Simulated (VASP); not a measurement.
# TiPd (Pmma) in VASP: single point with r2SCAN

Aim: the single point of TiPd with r2SCAN.

All numbers are computed with VASP 6.6.1; they aren't measurements. Logs are shortened: lines on timing, memory, paths and dates and some standing lists are left out, and cuts for length are marked.

## 1. The cell of the first run

The structure is orthorhombic, space group Pmma (No. 51). Conventional cell: a = 4.524 Å, b = 2.744 Å, c = 4.824 Å, α = 90.00°, β = 90.00°, γ = 90.00°. Ti (site symmetry mm2) has 8 Pd at 2.70 to 2.83 Å and 6 Ti at 2.74 to 3.66 Å within 3.7 Å. Within 3.6 Å of Pd (site symmetry mm2) lie 8 Ti at 2.70 to 2.83 Å and 4 Pd at 2.74 to 2.89 Å.

## 2. Single point, r2SCAN (14.97 Å³/atom)

Input file POSCAR:

```
TiPd
1.0
    4.5241520311      0.0000000000      0.0000000000
    0.0000000000      2.7443039662      0.0000000000
    0.0000000000      0.0000000000      4.8236276961
Ti Pd
2 2
Direct
    0.2500000000      0.0000000000      0.7014330179
    0.7500000000      0.0000000000      0.2985669821
    0.2500000000      0.5000000000      0.1871496622
    0.7500000000      0.5000000000      0.8128503378
```

Input file INCAR.step1:

```
SYSTEM = TiPd
PREC     = Accurate       ! precision mode
ENCUT    = 520            ! plane-wave cutoff, eV
ISMEAR   = 0              ! smearing method
SIGMA    = 0.1            ! smearing width, eV
LREAL    = .FALSE.        ! projectors in reciprocal space
LASPH    = .TRUE.         ! aspherical terms in the spheres
NELM     = 100            ! most SCF steps
NBANDS   = 30             ! bands
GGA      = PE             ! functional
ALGO     = Normal         ! electronic algorithm
EDIFF    = 1E-4           ! SCF threshold, eV
LWAVE    = .TRUE.         ! write WAVECAR
LCHARG   = .FALSE.        ! write CHGCAR
```

Input file INCAR.step2:

```
SYSTEM = TiPd
PREC     = Accurate       ! precision mode
ENCUT    = 520            ! plane-wave cutoff, eV
EDIFF    = 1E-7           ! SCF threshold, eV
ISMEAR   = 0              ! smearing method
SIGMA    = 0.1            ! smearing width, eV
LREAL    = .FALSE.        ! projectors in reciprocal space
LASPH    = .TRUE.         ! aspherical terms in the spheres
NELM     = 100            ! most SCF steps
ALGO     = Normal         ! electronic algorithm
ISIF     = 2              ! what is computed and relaxed
LWAVE    = .FALSE.        ! write WAVECAR
LCHARG   = .TRUE.         ! write CHGCAR
METAGGA  = R2SCAN         ! meta-GGA
LMIXTAU  = .TRUE.       
LELF     = .TRUE.         ! ELF
LVHAR    = .TRUE.       
NBANDS   = 30             ! bands
ISTART   = 1
```

Input file KPOINTS:

```
Automatic mesh
0
G
  10 16 10
  0 0 0
```

Potentials or basis: VASP PAW PBE potentials, release 64 (Ti_sv, Pd).

Run with:

```console
$ cat potpaw_PBE.64/Ti_sv/POTCAR potpaw_PBE.64/Pd/POTCAR > POTCAR
$ cp INCAR.step1 INCAR
$ mpirun -np 1 vasp_std > vasp.out
$ cp INCAR.step2 INCAR
$ mpirun -np 1 vasp_std > vasp.out
```

OUTCAR:

```text
SYSTEM = TiPd
   PREC = Accurate
   ENCUT = 520
   EDIFF = 1E-7
   ISMEAR = 0
   LREAL = .FALSE.
   LASPH = .TRUE.
   NELM = 100
   ISIF = 2
   METAGGA = R2SCAN
   ISTART = 1

 ion  position               nearest neighbor table
   1  0.250  0.000  0.701-   4 2.70   4 2.70   4 2.70   4 2.70   3 2.72   3 2.72   3 2.83   3 2.83

   2  0.750  0.000  0.299-   3 2.70   3 2.70   3 2.70   3 2.70   4 2.72   4 2.72   4 2.83   4 2.83

   3  0.250  0.500  0.187-   2 2.70   2 2.70   2 2.70   2 2.70   1 2.72   1 2.72   1 2.83   1 2.83
                             4 2.89   4 2.89
   4  0.750  0.500  0.813-   1 2.70   1 2.70   1 2.70   1 2.70   2 2.72   2 2.72   2 2.83   2 2.83
                             3 2.89   3 2.89

  LATTYP: Found a simple orthorhombic cell.
 ALAT       =     2.7443039662
 B/A-ratio  =     1.6485608325
 C/A-ratio  =     1.7576871059

  Lattice vectors:

 A1 = (   0.0000000000,  -2.7443039662,   0.0000000000)
 A2 = (   4.5241520311,   0.0000000000,   0.0000000000)
 A3 = (   0.0000000000,   0.0000000000,   4.8236276961)

Analysis of symmetry for initial positions (statically):
=====================================================================
 Subroutine PRICEL returns:
 Original cell was already a primitive cell.

 Routine SETGRP: Setting up the symmetry group for a
 simple orthorhombic supercell.

 Subroutine GETGRP returns: Found  8 space group operations
 (whereof  4 operations were pure point group operations)
 out of a pool of  8 trial point group operations.

The static configuration has the point symmetry C_2h.
 The point group associated with its full space group is D_2h.

Analysis of symmetry for dynamics (positions and initial velocities):
=====================================================================
 Subroutine PRICEL returns:
 Original cell was already a primitive cell.

 Routine SETGRP: Setting up the symmetry group for a
 simple orthorhombic supercell.

 Subroutine GETGRP returns: Found  8 space group operations
 (whereof  4 operations were pure point group operations)
 out of a pool of  8 trial point group operations.

The dynamic configuration has the point symmetry C_2h.
 The point group associated with its full space group is D_2h.

 Subroutine INISYM returns: Found  8 space group operations
 (whereof  4 operations are pure point group operations),
 and found     1 'primitive' translations

----------------------------------------------------------------------------------------

                                     Primitive cell

[... 96 lines left out ...]
   EDIFFG = 0.1E-05   stopping-criterion for IOM
   NSW    =      0    number of steps for IOM
   IBRION =     -1    ionic relax: 0-MD 1-quasi-New 2-CG
   NFREE  =      0    steps in history (QN), initial steepest desc. (CG)
   ISIF   =      2    stress and relaxation
   ISYM   =      2    0-nonsym 1-usesym 2-fastsym
   POTIM  = 0.5000    time-step for ionic-motion
   TEBEG  =    0.0;   TEEND  =   0.0 temperature during run
   PSTRESS=    0.0 pullay stress
   NELECT =      44.0000    total number of electrons
   NUPDOWN=      -1.0000    fix difference up-down
   EMIN   =  10.00;   EMAX   =-10.00  energy-range for DOS
   EFERMI =   0.00;   METHOD = LEGACY
   ISMEAR =     0;   SIGMA  =   0.10  broadening in eV -4-tet -1-fermi 0-gaus
   EFERMI_NEDOS =   21; number of points for ismear=-14 and -15
   IALGO  =     38    algorithm
   IMIX   =      4    mixing-type and parameters
     AMIX     =   0.40;   BMIX     =  1.00
     AMIX_MAG =   1.60;   BMIX_MAG =  1.00
  volume/ion in A,a.u.               =      14.97       101.04
  Fermi-wavevector in a.u.,A,eV,Ry     =   1.477218  2.791538 29.690276  2.182174
  Thomas-Fermi vector in A             =   2.591649
   LORBIT       =      0    0 simple, 1 ext, 2 COOP (PROOUT), +10 PAW based schemes
   METAGGA = R2SCAN    functional components
   LHFCALC =     F    Hartree Fock is set to
   AEXX    =    0.0000 exact exchange contribution
   IVDW    =     0    specifies the selected vdW correction
   LEPSILON=     F    determine dielectric tensor
   LRPA    =     F    only Hartree local field effects (RPA)
 non-spin polarized calculation
 Gauss-broadening in eV      SIGMA  =   0.10
  energy-cutoff  :      520.00
  volume of cell :       59.89
 maximum number of plane-waves:      1636
 NGX is ok and might be reduce to    36
   NGX = 17   NGY = 11   NGZ = 17

 number of electron      44.0000018 magnetization

 Free energy of the ion-electron system (eV)
  ---------------------------------------------------
  ext. energy  EPLUGINS =         0.00000000
  ---------------------------------------------------
  free energy    TOTEN  =       -73.99296538 eV

  energy without entropy =      -73.97246205  energy(sigma->0) =      -73.98271372

 E-fermi :  10.4296     XC(G=0): -13.7364

 val. band max:       10.4289229139   @ k =   0.3000   0.2500   0.1000
 cond. band min:      10.4312330186   @ k =   0.0000   0.0625   0.0000
 fundamental gap:      0.0023101047
 Fermi energy:        10.4295870700

 k-point     1 :       0.0000    0.0000    0.0000
  band No.  band energies     occupation
      1     -49.1281      2.00000
      2     -49.0944      2.00000
      3     -24.4667      2.00000
      4     -24.4362      2.00000
      5     -24.3106      2.00000
      6     -24.3025      2.00000
[... 781 lines left out ...]
     29      12.6670      0.00000
     30      12.6670      0.00000

 [... further k-points ...]

------------------------ aborting loop because EDIFF is reached ----------------------------------------

  FORCE on cell =-STRESS in cart. coord.  units (eV):
  Direction    XX          YY          ZZ          XY          YZ          ZX
  --------------------------------------------------------------------------------------
  -------------------------------------------------------------------------------------
  Total        2.3433929      2.2936813      2.2507036      0.0000000      0.0000000      0.0000000
  in kB       62.6920541     61.3621356     60.2123687      0.0000000      0.0000000      0.0000000
  external PRESSURE =      61.4221861 kB  Pullay stress =       0.0000000 kB

 VOLUME and BASIS-vectors are now :
 -----------------------------------------------------------------------------
  energy-cutoff  :      520.00
  volume of cell :       59.89
      direct lattice vectors                 reciprocal lattice vectors
     4.524152031  0.000000000  0.000000000     0.221035896  0.000000000  0.000000000
     0.000000000  2.744303966  0.000000000     0.000000000  0.364391122  0.000000000
     0.000000000  0.000000000  4.823627696     0.000000000  0.000000000  0.207312849

 POSITION                                       TOTAL-FORCE (eV/Angst)
 -----------------------------------------------------------------------------------
      1.13104      0.00000      3.38345        -0.000000      0.000000     -0.015530
      3.39311      0.00000      1.44018        -0.000000      0.000000      0.015530
      1.13104      1.37215      0.90274         0.000000     -0.000000      0.007137
      3.39311      1.37215      3.92089        -0.000000      0.000000     -0.007137
 -----------------------------------------------------------------------------------
    total drift:                                0.000000     -0.000000      0.000000

  FREE ENERGIE OF THE ION-ELECTRON SYSTEM (eV)
  ---------------------------------------------------
  free  energy   TOTEN  =       -73.9929653814 eV

  energy  without entropy=      -73.9724620507  energy(sigma->0) =      -73.98271372
```

OSZICAR.step1:

```text
N       E                     dE             d eps       ncg     rms          rms(c)
DAV:   1     0.496739377138E+03    0.49674E+03   -0.22184E+04 19440   0.174E+03
DAV:   2     0.181971043412E+02   -0.47854E+03   -0.46046E+03 20268   0.491E+02
DAV:   3    -0.281307370517E+02   -0.46328E+02   -0.44929E+02 31148   0.135E+02
DAV:   4    -0.316075075834E+02   -0.34768E+01   -0.34459E+01 26264   0.326E+01
DAV:   5    -0.317741030798E+02   -0.16660E+00   -0.16657E+00 25776   0.583E+00    0.160E+01
DAV:   6    -0.288422882794E+02    0.29318E+01   -0.17680E+01 25954   0.330E+01    0.811E+00
DAV:   7    -0.285857173840E+02    0.25657E+00   -0.75450E+00 23418   0.213E+01    0.515E+00
DAV:   8    -0.281895809308E+02    0.39614E+00   -0.13637E+00 24662   0.952E+00    0.163E+00
DAV:   9    -0.282030275373E+02   -0.13447E-01   -0.17744E-01 26914   0.273E+00    0.961E-01
DAV:  10    -0.281948490339E+02    0.81785E-02   -0.39438E-02 24432   0.150E+00    0.270E-01
DAV:  11    -0.281953302176E+02   -0.48118E-03   -0.26349E-03 26716   0.377E-01    0.793E-02
DAV:  12    -0.281951313884E+02    0.19883E-03   -0.33544E-04 18380   0.124E-01    0.312E-02
DAV:  13    -0.281951268807E+02    0.45077E-05   -0.37312E-05 10788   0.513E-02
   1 F= -.28195127E+02 E0= -.28184005E+02  d E =-.222434E-01
```

It took 11 min on 1 thread of Intel Xeon 6975P-C (Granite Rapids), shared host; peak memory 0.56 GiB.

What came out:

```
Free energy            : -73.9930 eV
Pressure               : 6.1 GPa
Largest force          : 0.016 eV/Å
Band gap on the k mesh : zero (bands 22 and 23 overlap by 1.78 eV)
```

Forces in eV/Å, atoms in the order of the input:
```
Ti   0.000  0.000 -0.016
Ti   0.000  0.000  0.016
Pd   0.000  0.000  0.007
Pd   0.000  0.000 -0.007
```

Stress tensor (GPa, compression positive):
```
6.27 0.00 0.00
0.00 6.14 0.00
0.00 0.00 6.02
```

Caveat: the cell stands under pressure; the PAW data sets were made with another functional, which shifts forces and pressure a little.
